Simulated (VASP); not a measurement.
# Mesh, vacuum, cutoff and functional for a single sheet of Te2Mo, part 3 of 4

Aim: find which settings matter for a slab model of a single sheet of Te2Mo, and what they cost.

VASP 6.6.1, plane waves and PAW; the level of theory is named at each step.

So far. Step 5 (Another mesh, mesh points along a 12, k-mesh 12×12×1): Against the base run its depth below the vacuum changes by +0.00 eV and the energy by +0.0 meV an atom. Step 9 (Another vacuum, vacuum width 24): Against the base run its depth below the vacuum changes by -0.00 eV and the energy by +0.1 meV an atom.

## Step 11: A lower cutoff, ENCUT 210

Level of this step: PBEsol, no spin polarisation; plane waves and PAW (Te, Mo) (VASP).

A lower cutoff is cheaper, and the test is whether a potential difference survives it better than the total energy.

Input file INCAR:

```
SYSTEM = Te2Mo
PREC = Normal
ENCUT = 210
EDIFF = 1E-06
NELM = 120
ISMEAR = 0
SIGMA = 0.05
LREAL = .FALSE.
ALGO = Normal
GGA = PS
NBANDS = 15
LORBIT = 11
LWAVE = .FALSE.
LCHARG = .FALSE.
KPAR = 4
IDIPOL = 3
LDIPOL = .TRUE.
DIPOL = 0.5 0.5 0.5
LVHAR = .TRUE.
LVACPOTAV = .TRUE.
```

Input file POSCAR:

```
Te2Mo
1.0
    3.5602328140      0.0000000000      0.0000000000
   -1.7801164070      3.0832520600      0.0000000000
    0.0000000000      0.0000000000     18.5799740004
Te Mo
2 1
Direct
    0.3333333330      0.6666666670      0.5963395860
    0.3333333330      0.6666666670      0.4036604140
    0.0000000000      0.0000000000      0.5000000000
```

Input file KPOINTS:

```
Automatic mesh
0
Gamma
9 9 1
0 0 0
```

Potentials, in the order of the species: Te and Mo (PBE family, release 64).

Run with:

```bash
$ mpirun -np 4 vasp_std
```

Output:

```text
[... set-up lines as in an earlier step ...]
 entering main loop
       N       E                     dE             d eps       ncg     rms          rms(c)
DAV:   1     0.623854811461E+02    0.62385E+02   -0.38546E+03   368   0.428E+02
DAV:   2    -0.143841253248E+02   -0.76770E+02   -0.72835E+02   503   0.121E+02
DAV:   3    -0.202533530016E+02   -0.58692E+01   -0.57761E+01   493   0.380E+01
DAV:   4    -0.204186382365E+02   -0.16529E+00   -0.16504E+00   483   0.720E+00
[...]
DAV:  20    -0.195824002831E+02   -0.13000E-04   -0.77097E-07   331   0.290E-03    0.793E-04
DAV:  21    -0.195824021561E+02   -0.18730E-05   -0.94630E-08   313   0.107E-03    0.869E-04
DAV:  22    -0.195824025935E+02   -0.43738E-06   -0.27484E-08   306   0.650E-04
 [... a notice as in an earlier step ...]

   1 F= -.19582403E+02 E0= -.19582403E+02  d E =-.507168E-14
```

The job ended after 8.4 s (4 MPI ranks of AMD EPYC 7R43, shared host; peak memory 0.43 GiB).

OUTCAR, selected parts (step 11):

```text
  Total       -2.2256291     -2.2256291     -1.2240912     -0.0000000     -0.0000000      0.0000000
  in kB      -17.4835993    -17.4835993     -9.6159415     -0.0000000     -0.0000000      0.0000000
  external PRESSURE =     -14.8610467 kB  Pullay stress =       0.0000000 kB

 POSITION                                       TOTAL-FORCE (eV/Angst)
 -----------------------------------------------------------------------------------
     -0.00000      2.05550     11.07997        -0.000000     -0.000000     -0.201184
     -0.00000      2.05550      7.50000        -0.000000      0.000000      0.201184
      0.00000      0.00000      9.28999         0.000000     -0.000000      0.000000
 -----------------------------------------------------------------------------------
    total drift:                                0.000007     -0.000004     -0.000000

  FREE ENERGIE OF THE ION-ELECTRON SYSTEM (eV)
  ---------------------------------------------------
  free  energy   TOTEN  =       -19.5824025935 eV

  energy  without entropy=      -19.5824025935  energy(sigma->0) =      -19.58240259

[... 1 part as in an earlier step ...]

[... 2 further parts left out ...]
[key lines of the parts left out:]
E-fermi :  -0.4760
```

Numbers from this step:

* electronic cycles: 22
* free energy (TOTEN): -19.58 eV
* Fermi energy: -0.476 eV
* vacuum levels: 4.266, 4.266 eV
* ionisation potentials of the upper and lower face: 4.995, 4.995 eV
* electron affinities of the upper and lower face: 3.951, 3.951 eV
* highest filled level below the vacuum: 4.995 eV
* gap on the k-mesh: 1.044 eV
* least direct gap on the k-mesh: 1.044 eV

Against the base run its depth below the vacuum changes by -0.01 eV and the energy by +4.5 meV an atom.

## Step 12: A lower cutoff, ENCUT 280

INCAR, as its differences from that of step 11:

```diff
@@ -2,3 +2,3 @@
 PREC = Normal
-ENCUT = 210
+ENCUT = 280
 EDIFF = 1E-06
```

POSCAR is that of step 11.

KPOINTS is that of step 11.

Run with:

```bash
$ mpirun -np 4 vasp_std
```

Output:

```text
[... set-up lines as in an earlier step ...]
 entering main loop
       N       E                     dE             d eps       ncg     rms          rms(c)
DAV:   1     0.799684884949E+02    0.79968E+02   -0.43295E+03   360   0.542E+02
DAV:   2    -0.128614778293E+02   -0.92830E+02   -0.86743E+02   519   0.130E+02
DAV:   3    -0.202129441753E+02   -0.73515E+01   -0.72532E+01   472   0.435E+01
DAV:   4    -0.204160655587E+02   -0.20312E+00   -0.20289E+00   511   0.845E+00
[...]
DAV:  20    -0.195905308280E+02   -0.21209E-04   -0.18479E-06   326   0.452E-03    0.113E-03
DAV:  21    -0.195905325915E+02   -0.17636E-05   -0.10087E-07   292   0.131E-03    0.581E-04
DAV:  22    -0.195905334098E+02   -0.81833E-06   -0.53616E-08   299   0.785E-04
 [... a notice as in an earlier step ...]

   1 F= -.19590533E+02 E0= -.19590533E+02  d E =-.439874E-14
```

Wall time 11 s (4 MPI ranks); peak memory 0.49 GiB.

Parts of OUTCAR (step 12):

```text
  Total       -1.7904972     -1.7904972     -0.8094803      0.0000000     -0.0000000      0.0000000
  in kB      -14.0653875    -14.0653875     -6.3589345      0.0000000     -0.0000000      0.0000000
  external PRESSURE =     -11.4965698 kB  Pullay stress =       0.0000000 kB

 POSITION                                       TOTAL-FORCE (eV/Angst)
 -----------------------------------------------------------------------------------
     -0.00000      2.05550     11.07997        -0.000000      0.000000     -0.212100
     -0.00000      2.05550      7.50000         0.000000      0.000000      0.212100
      0.00000      0.00000      9.28999         0.000000      0.000000      0.000000
 -----------------------------------------------------------------------------------
    total drift:                                0.000004     -0.000002     -0.000000

  FREE ENERGIE OF THE ION-ELECTRON SYSTEM (eV)
  ---------------------------------------------------
  free  energy   TOTEN  =       -19.5905334098 eV

  energy  without entropy=      -19.5905334098  energy(sigma->0) =      -19.59053341

[... 1 part as in an earlier step ...]

[... 2 further parts left out ...]
[key lines of the parts left out:]
E-fermi :  -0.4768
```

This step gave:

* free energy (TOTEN): -19.59 eV
* Fermi energy: -0.4768 eV
* vacuum levels: 4.27, 4.27 eV
* ionisation potentials of the upper and lower face: 5.001, 5.001 eV
* electron affinities of the upper and lower face: 3.958, 3.958 eV
* highest filled level below the vacuum: 5.001 eV
* gap on the k-mesh: 1.043 eV
* least direct gap on the k-mesh: 1.043 eV

Against the base run its depth below the vacuum changes by -0.00 eV and the energy by +1.7 meV an atom.

## Step 13: Another smearing width, SIGMA 0.02

The width trades sharpness at the Fermi level against the mesh needed.

INCAR, as its differences from that of step 12:

```diff
@@ -2,3 +2,3 @@
 PREC = Normal
-ENCUT = 280
+ENCUT = 350
 EDIFF = 1E-06
@@ -6,3 +6,3 @@
 ISMEAR = 0
-SIGMA = 0.05
+SIGMA = 0.02
 LREAL = .FALSE.
```

POSCAR is that of step 12.

KPOINTS is that of step 12.

Run with:

```bash
$ mpirun -np 4 vasp_std
```

Output:

```text
[... set-up lines as in an earlier step ...]
 entering main loop
       N       E                     dE             d eps       ncg     rms          rms(c)
DAV:   1     0.890200774293E+02    0.89020E+02   -0.49147E+03   360   0.646E+02
DAV:   2    -0.128251047765E+02   -0.10185E+03   -0.97556E+02   621   0.139E+02
[... 2 cycles as in an earlier step ...]
DAV:   5    -0.204184282712E+02   -0.30175E-02   -0.30174E-02   581   0.995E-01    0.159E+01
[... 4 cycles as in an earlier step ...]
DAV:  10    -0.195955827197E+02    0.29545E-02   -0.81598E-03   451   0.693E-01    0.195E-01
DAV:  11    -0.195955286091E+02    0.54111E-04   -0.99727E-04   472   0.191E-01    0.221E-01
[... 6 cycles as in an earlier step ...]
DAV:  18    -0.195957243951E+02   -0.32598E-04   -0.44597E-06   429   0.680E-03    0.662E-03
DAV:  19    -0.195957348200E+02   -0.10425E-04   -0.33129E-07   335   0.304E-03    0.326E-03
[... 2 cycles as in an earlier step ...]
DAV:  22    -0.195957555302E+02   -0.11164E-05   -0.63790E-08   285   0.770E-04    0.210E-04
DAV:  23    -0.195957556199E+02   -0.89666E-07   -0.67061E-09   334   0.277E-04
 [... a notice as in an earlier step ...]

   1 F= -.19595756E+02 E0= -.19595756E+02  d E =-.225841E-18
```

Run time: 13 s. Hardware: 4 MPI ranks; peak memory 0.56 GiB.

OUTCAR, selected parts (step 13):

```text
  Total       -1.7860266     -1.7860266     -0.8042339      0.0000000     -0.0000000     -0.0000000
  in kB      -14.0302680    -14.0302680     -6.3177210      0.0000000     -0.0000000     -0.0000000
  external PRESSURE =     -11.4594190 kB  Pullay stress =       0.0000000 kB

 POSITION                                       TOTAL-FORCE (eV/Angst)
 -----------------------------------------------------------------------------------
     -0.00000      2.05550     11.07997         0.000000     -0.000000     -0.210336
     -0.00000      2.05550      7.50000         0.000000     -0.000000      0.210336
      0.00000      0.00000      9.28999        -0.000000      0.000000     -0.000000
 -----------------------------------------------------------------------------------
    total drift:                                0.000004     -0.000002     -0.000000

  FREE ENERGIE OF THE ION-ELECTRON SYSTEM (eV)
  ---------------------------------------------------
  free  energy   TOTEN  =       -19.5957556199 eV

  energy  without entropy=      -19.5957556199  energy(sigma->0) =      -19.59575562

[... 2 parts as in an earlier step ...]

[... 1 further part left out ...]
[key lines of the parts left out:]
E-fermi :  -0.6123
```

This step gave:

```yaml
electronic_cycles: 23
free_energy_toten: -19.60 eV
fermi_energy: -0.6123 eV
vacuum_levels: 4.271, 4.271 eV
```

Against the base run its depth below the vacuum changes by +0.00 eV and the energy by +0.0 meV an atom.

## Step 14: Another smearing width, SIGMA 0.4

INCAR, as its differences from that of step 13:

```diff
@@ -6,3 +6,3 @@
 ISMEAR = 0
-SIGMA = 0.02
+SIGMA = 0.4
 LREAL = .FALSE.
```

POSCAR is that of step 13.

KPOINTS is that of step 13.

Run with:

```bash
$ mpirun -np 4 vasp_std
```

Output:

```text
[... set-up lines as in an earlier step ...]
 entering main loop
       N       E                     dE             d eps       ncg     rms          rms(c)
DAV:   1     0.889578982902E+02    0.88958E+02   -0.49147E+03   360   0.646E+02
DAV:   2    -0.128267667723E+02   -0.10178E+03   -0.97378E+02   621   0.139E+02
DAV:   3    -0.202527245563E+02   -0.74260E+01   -0.73371E+01   465   0.445E+01
DAV:   4    -0.204158389043E+02   -0.16311E+00   -0.16294E+00   501   0.821E+00
[...]
DAV:  21    -0.195964856569E+02   -0.19388E-05   -0.10040E-07   299   0.137E-03    0.660E-04
DAV:  22    -0.195964867650E+02   -0.11081E-05   -0.63547E-08   292   0.773E-04    0.232E-04
DAV:  23    -0.195964868463E+02   -0.81279E-07   -0.63735E-09   334   0.291E-04
 [... a notice as in an earlier step ...]

   1 F= -.19596487E+02 E0= -.19593510E+02  d E =-.595359E-02
```

It took 14 s on 4 MPI ranks; peak memory 0.57 GiB; 51 s of CPU time.

OUTCAR, selected parts (step 14):

```text
  Total       -1.7764022     -1.7764022     -0.8027123      0.0000000      0.0000000      0.0000000
  in kB      -13.9546631    -13.9546631     -6.3057678      0.0000000      0.0000000      0.0000000
  external PRESSURE =     -11.4050313 kB  Pullay stress =       0.0000000 kB

 POSITION                                       TOTAL-FORCE (eV/Angst)
 -----------------------------------------------------------------------------------
     -0.00000      2.05550     11.07997         0.000000      0.000000     -0.209906
     -0.00000      2.05550      7.50000        -0.000000      0.000000      0.209906
      0.00000      0.00000      9.28999        -0.000000     -0.000000      0.000000
 -----------------------------------------------------------------------------------
    total drift:                                0.000004     -0.000002     -0.000000

  FREE ENERGIE OF THE ION-ELECTRON SYSTEM (eV)
  ---------------------------------------------------
  free  energy   TOTEN  =       -19.5964868463 eV

  energy  without entropy=      -19.5905332595  energy(sigma->0) =      -19.59351005

[... 2 parts as in an earlier step ...]

[... 1 further part left out ...]
[key lines of the parts left out:]
E-fermi :  -0.1948
```

Numbers from this step:

```
energy at zero smearing                           : -19.59 eV
Fermi energy                                      : -0.1948 eV
ionisation potentials of the upper and lower face : 5.002, 5.002 eV
electron affinities of the upper and lower face   : 3.957, 3.957 eV
highest filled level below the vacuum             : 5.002 eV
gap on the k-mesh                                 : 1.045 eV
least direct gap on the k-mesh                    : 1.045 eV
```

Against the base run its depth below the vacuum changes by +0.00 eV and the energy by +0.7 meV an atom.

## Step 15: Another level, functional LDA, disp none

This step: LDA, no spin polarisation; plane waves and PAW (Te, Mo) (VASP 6.6.1).

Beside the numerical settings stands the choice of exchange and correlation.

INCAR, as its differences from that of step 14:

```diff
@@ -6,6 +6,6 @@
 ISMEAR = 0
-SIGMA = 0.4
+SIGMA = 0.05
 LREAL = .FALSE.
 ALGO = Normal
-GGA = PS
+GGA = CA
 NBANDS = 15
```

POSCAR is that of step 14.

KPOINTS is that of step 14.

Run with:

```bash
$ mpirun -np 4 vasp_std
```

Output:

```text
[banner, memory and clock lines left out]
running    4 mpi-ranks, on    1 nodes
 distrk:  each k-point on    1 cores,    4 groups
 distr:  one band on    1 cores,    1 groups

 POSCAR found type information on POSCAR TeMo
 POSCAR found :  2 types and       3 ions
 [... a notice as in an earlier step ...]

 LDA part: xc-table for (Slater(with rela. corr.)+CA(PZ))
 , standard interpolation
 POSCAR, INCAR and KPOINTS ok, starting setup
 FFT: planning ... GRIDC
 FFT: planning ... GRID_SOFT
 FFT: planning ... GRID
 WAVECAR not read
 entering main loop
       N       E                     dE             d eps       ncg     rms          rms(c)
DAV:   1     0.884497152161E+02    0.88450E+02   -0.49201E+03   360   0.646E+02
DAV:   2    -0.137219385565E+02   -0.10217E+03   -0.97887E+02   621   0.140E+02
DAV:   3    -0.211986413094E+02   -0.74767E+01   -0.73935E+01   465   0.447E+01
DAV:   4    -0.213628706644E+02   -0.16423E+00   -0.16405E+00   515   0.826E+00
DAV:   5    -0.213658933620E+02   -0.30227E-02   -0.30227E-02   581   0.996E-01    0.160E+01
DAV:   6    -0.208395490084E+02    0.52634E+00   -0.26953E+00   402   0.103E+01    0.633E+00
DAV:   7    -0.208028420812E+02    0.36707E-01   -0.27595E+00   437   0.114E+01    0.531E+00
DAV:   8    -0.205026548984E+02    0.30019E+00   -0.46652E-01   416   0.508E+00    0.134E+00
DAV:   9    -0.204980515325E+02    0.46034E-02   -0.11884E-01   458   0.202E+00    0.582E-01
DAV:  10    -0.204950444583E+02    0.30071E-02   -0.87156E-03   458   0.716E-01    0.173E-01
DAV:  11    -0.204953114506E+02   -0.26699E-03   -0.84795E-04   479   0.190E-01    0.209E-01
DAV:  12    -0.204953209247E+02   -0.94740E-05   -0.50880E-04   430   0.142E-01    0.494E-02
DAV:  13    -0.204957622070E+02   -0.44128E-03   -0.33581E-04   416   0.869E-02    0.561E-02
DAV:  14    -0.204958503473E+02   -0.88140E-04   -0.28454E-05   416   0.346E-02    0.248E-02
DAV:  15    -0.204959660453E+02   -0.11570E-03   -0.31161E-05   395   0.275E-02    0.239E-02
DAV:  16    -0.204960066806E+02   -0.40635E-04   -0.97828E-06   437   0.138E-02    0.632E-03
DAV:  17    -0.204960274224E+02   -0.20742E-04   -0.33813E-06   442   0.651E-03    0.490E-03
DAV:  18    -0.204960681384E+02   -0.40716E-04   -0.57623E-06   430   0.831E-03    0.670E-03
DAV:  19    -0.204960778666E+02   -0.97281E-05   -0.36068E-07   334   0.372E-03    0.320E-03
DAV:  20    -0.204960935742E+02   -0.15708E-04   -0.14710E-06   326   0.438E-03    0.747E-04
DAV:  21    -0.204960949377E+02   -0.13635E-05   -0.58444E-08   348   0.130E-03    0.652E-04
DAV:  22    -0.204960962837E+02   -0.13459E-05   -0.68867E-08   278   0.824E-04    0.331E-04
DAV:  23    -0.204960964668E+02   -0.18317E-06   -0.11320E-08   320   0.342E-04
 [... a notice as in an earlier step ...]

   1 F= -.20496096E+02 E0= -.20496096E+02  d E =-.196275E-11
```

Run time: 11 s. Hardware: 4 MPI ranks; peak memory 0.5 GiB.

Parts of OUTCAR (step 15):

```text
   NELECT =      18.0000    total number of electrons

 E-fermi :  -0.6888

 k-point     1 :       0.0000    0.0000    0.0000
  band No.  band energies     occupation
    ...
      5      -2.6018      2.00000
      6      -2.5131      2.00000
      7      -1.8071      2.00000
      8      -1.8071      2.00000
      9      -1.2909      2.00000
     10       2.1888      0.00000
     11       2.1888      0.00000
     12       2.4626      0.00000
     13       2.4626      0.00000
     14       3.4701      0.00000
    ...

  Total       -2.4194119     -2.4194119     -1.4098778      0.0000000     -0.0000000     -0.0000000
  in kB      -19.0058751    -19.0058751    -11.0754027      0.0000000     -0.0000000     -0.0000000
  external PRESSURE =     -16.3623843 kB  Pullay stress =       0.0000000 kB

 POSITION                                       TOTAL-FORCE (eV/Angst)
 -----------------------------------------------------------------------------------
     -0.00000      2.05550     11.07997        -0.000000      0.000000     -0.382005
     -0.00000      2.05550      7.50000         0.000000      0.000000      0.382005
      0.00000      0.00000      9.28999         0.000000      0.000000      0.000000
 -----------------------------------------------------------------------------------
    total drift:                                0.000004     -0.000002     -0.000000

  FREE ENERGIE OF THE ION-ELECTRON SYSTEM (eV)
  ---------------------------------------------------
  free  energy   TOTEN  =       -20.4960964668 eV

  energy  without entropy=      -20.4960964668  energy(sigma->0) =      -20.49609647

 vacuum level on the upper side and lower side of the slab         4.294         4.294

[... 9 parts as in an earlier step ...]

[... 9 further parts left out ...]
```

The PAW data sets were made with PBE, though LDA sets exist; this is a small mismatch.

This step gave:

| Quantity | Value |
| --- | --- |
| free energy (TOTEN) | -20.50 eV |
| Fermi energy | -0.6888 eV |
| vacuum levels | 4.294, 4.294 eV |
| ionisation potentials of the upper and lower face | 5.205, 5.205 eV |
| electron affinities of the upper and lower face | 4.163, 4.163 eV |
| highest filled level below the vacuum | 5.205 eV |
| gap on the k-mesh | 1.042 eV |
| least direct gap on the k-mesh | 1.042 eV |

Force by atom:

| atom | x (eV/Å) | y (eV/Å) | z (eV/Å) | size |
| --- | --- | --- | --- | --- |
| Te1 | 0.000 | 0.000 | -0.382 | 0.382 |
| Te2 | 0.000 | 0.000 | 0.382 | 0.382 |
| Mo3 | 0.000 | 0.000 | 0.000 | 0.000 |

Against the base run its depth below the vacuum changes by +0.20 eV.

## Step 16: Another level, functional PBE, disp none

This step: PBE, no spin polarisation; plane waves and PAW (Te, Mo) (VASP 6.6.1).

INCAR, as its differences from that of step 15:

```diff
@@ -9,3 +9,3 @@
 ALGO = Normal
-GGA = CA
+GGA = PE
 NBANDS = 15
```

POSCAR is that of step 15.

KPOINTS is that of step 15.

Run with:

```bash
$ mpirun -np 4 vasp_std
```

Output:

```text
[banner, memory and clock lines left out]
running    4 mpi-ranks, on    1 nodes
[...]
LDA part: xc-table for (Slater+PW92), standard interpolation
 POSCAR, INCAR and KPOINTS ok, starting setup
[...]
entering main loop
       N       E                     dE             d eps       ncg     rms          rms(c)
DAV:   1     0.901920470825E+02    0.90192E+02   -0.49055E+03   360   0.646E+02
DAV:   2    -0.111024605984E+02   -0.10129E+03   -0.96965E+02   621   0.139E+02
DAV:   3    -0.185728956726E+02   -0.74704E+01   -0.73854E+01   465   0.446E+01
DAV:   4    -0.187349902526E+02   -0.16209E+00   -0.16192E+00   516   0.819E+00
[...]
DAV:  20    -0.180264504280E+02   -0.16209E-04   -0.15897E-06   333   0.462E-03    0.916E-04
DAV:  21    -0.180264519200E+02   -0.14919E-05   -0.79289E-08   313   0.139E-03    0.718E-04
DAV:  22    -0.180264527514E+02   -0.83146E-06   -0.47243E-08   285   0.811E-04
 [... a notice as in an earlier step ...]

   1 F= -.18026453E+02 E0= -.18026453E+02  d E =-.179765E-12
```

It took 12 s on 4 MPI ranks; peak memory 0.55 GiB; 46 s of CPU time.

OUTCAR, selected parts (step 16):

```text
  Total       -0.0442441     -0.0442441      0.5210969      0.0000000     -0.0000000      0.0000000
  in kB       -0.3475628     -0.3475628      4.0935165      0.0000000     -0.0000000      0.0000000
  external PRESSURE =       1.1327970 kB  Pullay stress =       0.0000000 kB

 POSITION                                       TOTAL-FORCE (eV/Angst)
 -----------------------------------------------------------------------------------
     -0.00000      2.05550     11.07997         0.000000     -0.000000      0.161243
     -0.00000      2.05550      7.50000         0.000000     -0.000000     -0.161243
      0.00000      0.00000      9.28999        -0.000000      0.000000      0.000000
 -----------------------------------------------------------------------------------
    total drift:                                0.000004     -0.000003     -0.000000

  FREE ENERGIE OF THE ION-ELECTRON SYSTEM (eV)
  ---------------------------------------------------
  free  energy   TOTEN  =       -18.0264527514 eV

  energy  without entropy=      -18.0264527514  energy(sigma->0) =      -18.02645275

[... 2 parts as in an earlier step ...]

[... 1 further part left out ...]
[key lines of the parts left out:]
E-fermi :  -0.3983
```

Against the base run its depth below the vacuum changes by -0.08 eV.

[end of part 3 of 4]

[Lines on the potential files, build, host, timing and source positions are cut from VASP's logs without a mark.]

[Logs are printed without paths, hosts, clocks, repeated set-up lines and the standing remarks that a program may print on its own settings, such as how far it seeks lower states.]

[Hosts, paths, dates, database ids (printed as entryN), source tags and the programs' standing remarks are cut or masked in the printed files.]

[In band tables of VASP the shares of atoms and orbitals are scaled to a sum of 1 inside the atoms' spheres.]

[Runs that stopped without an error message from VASP are left out.]
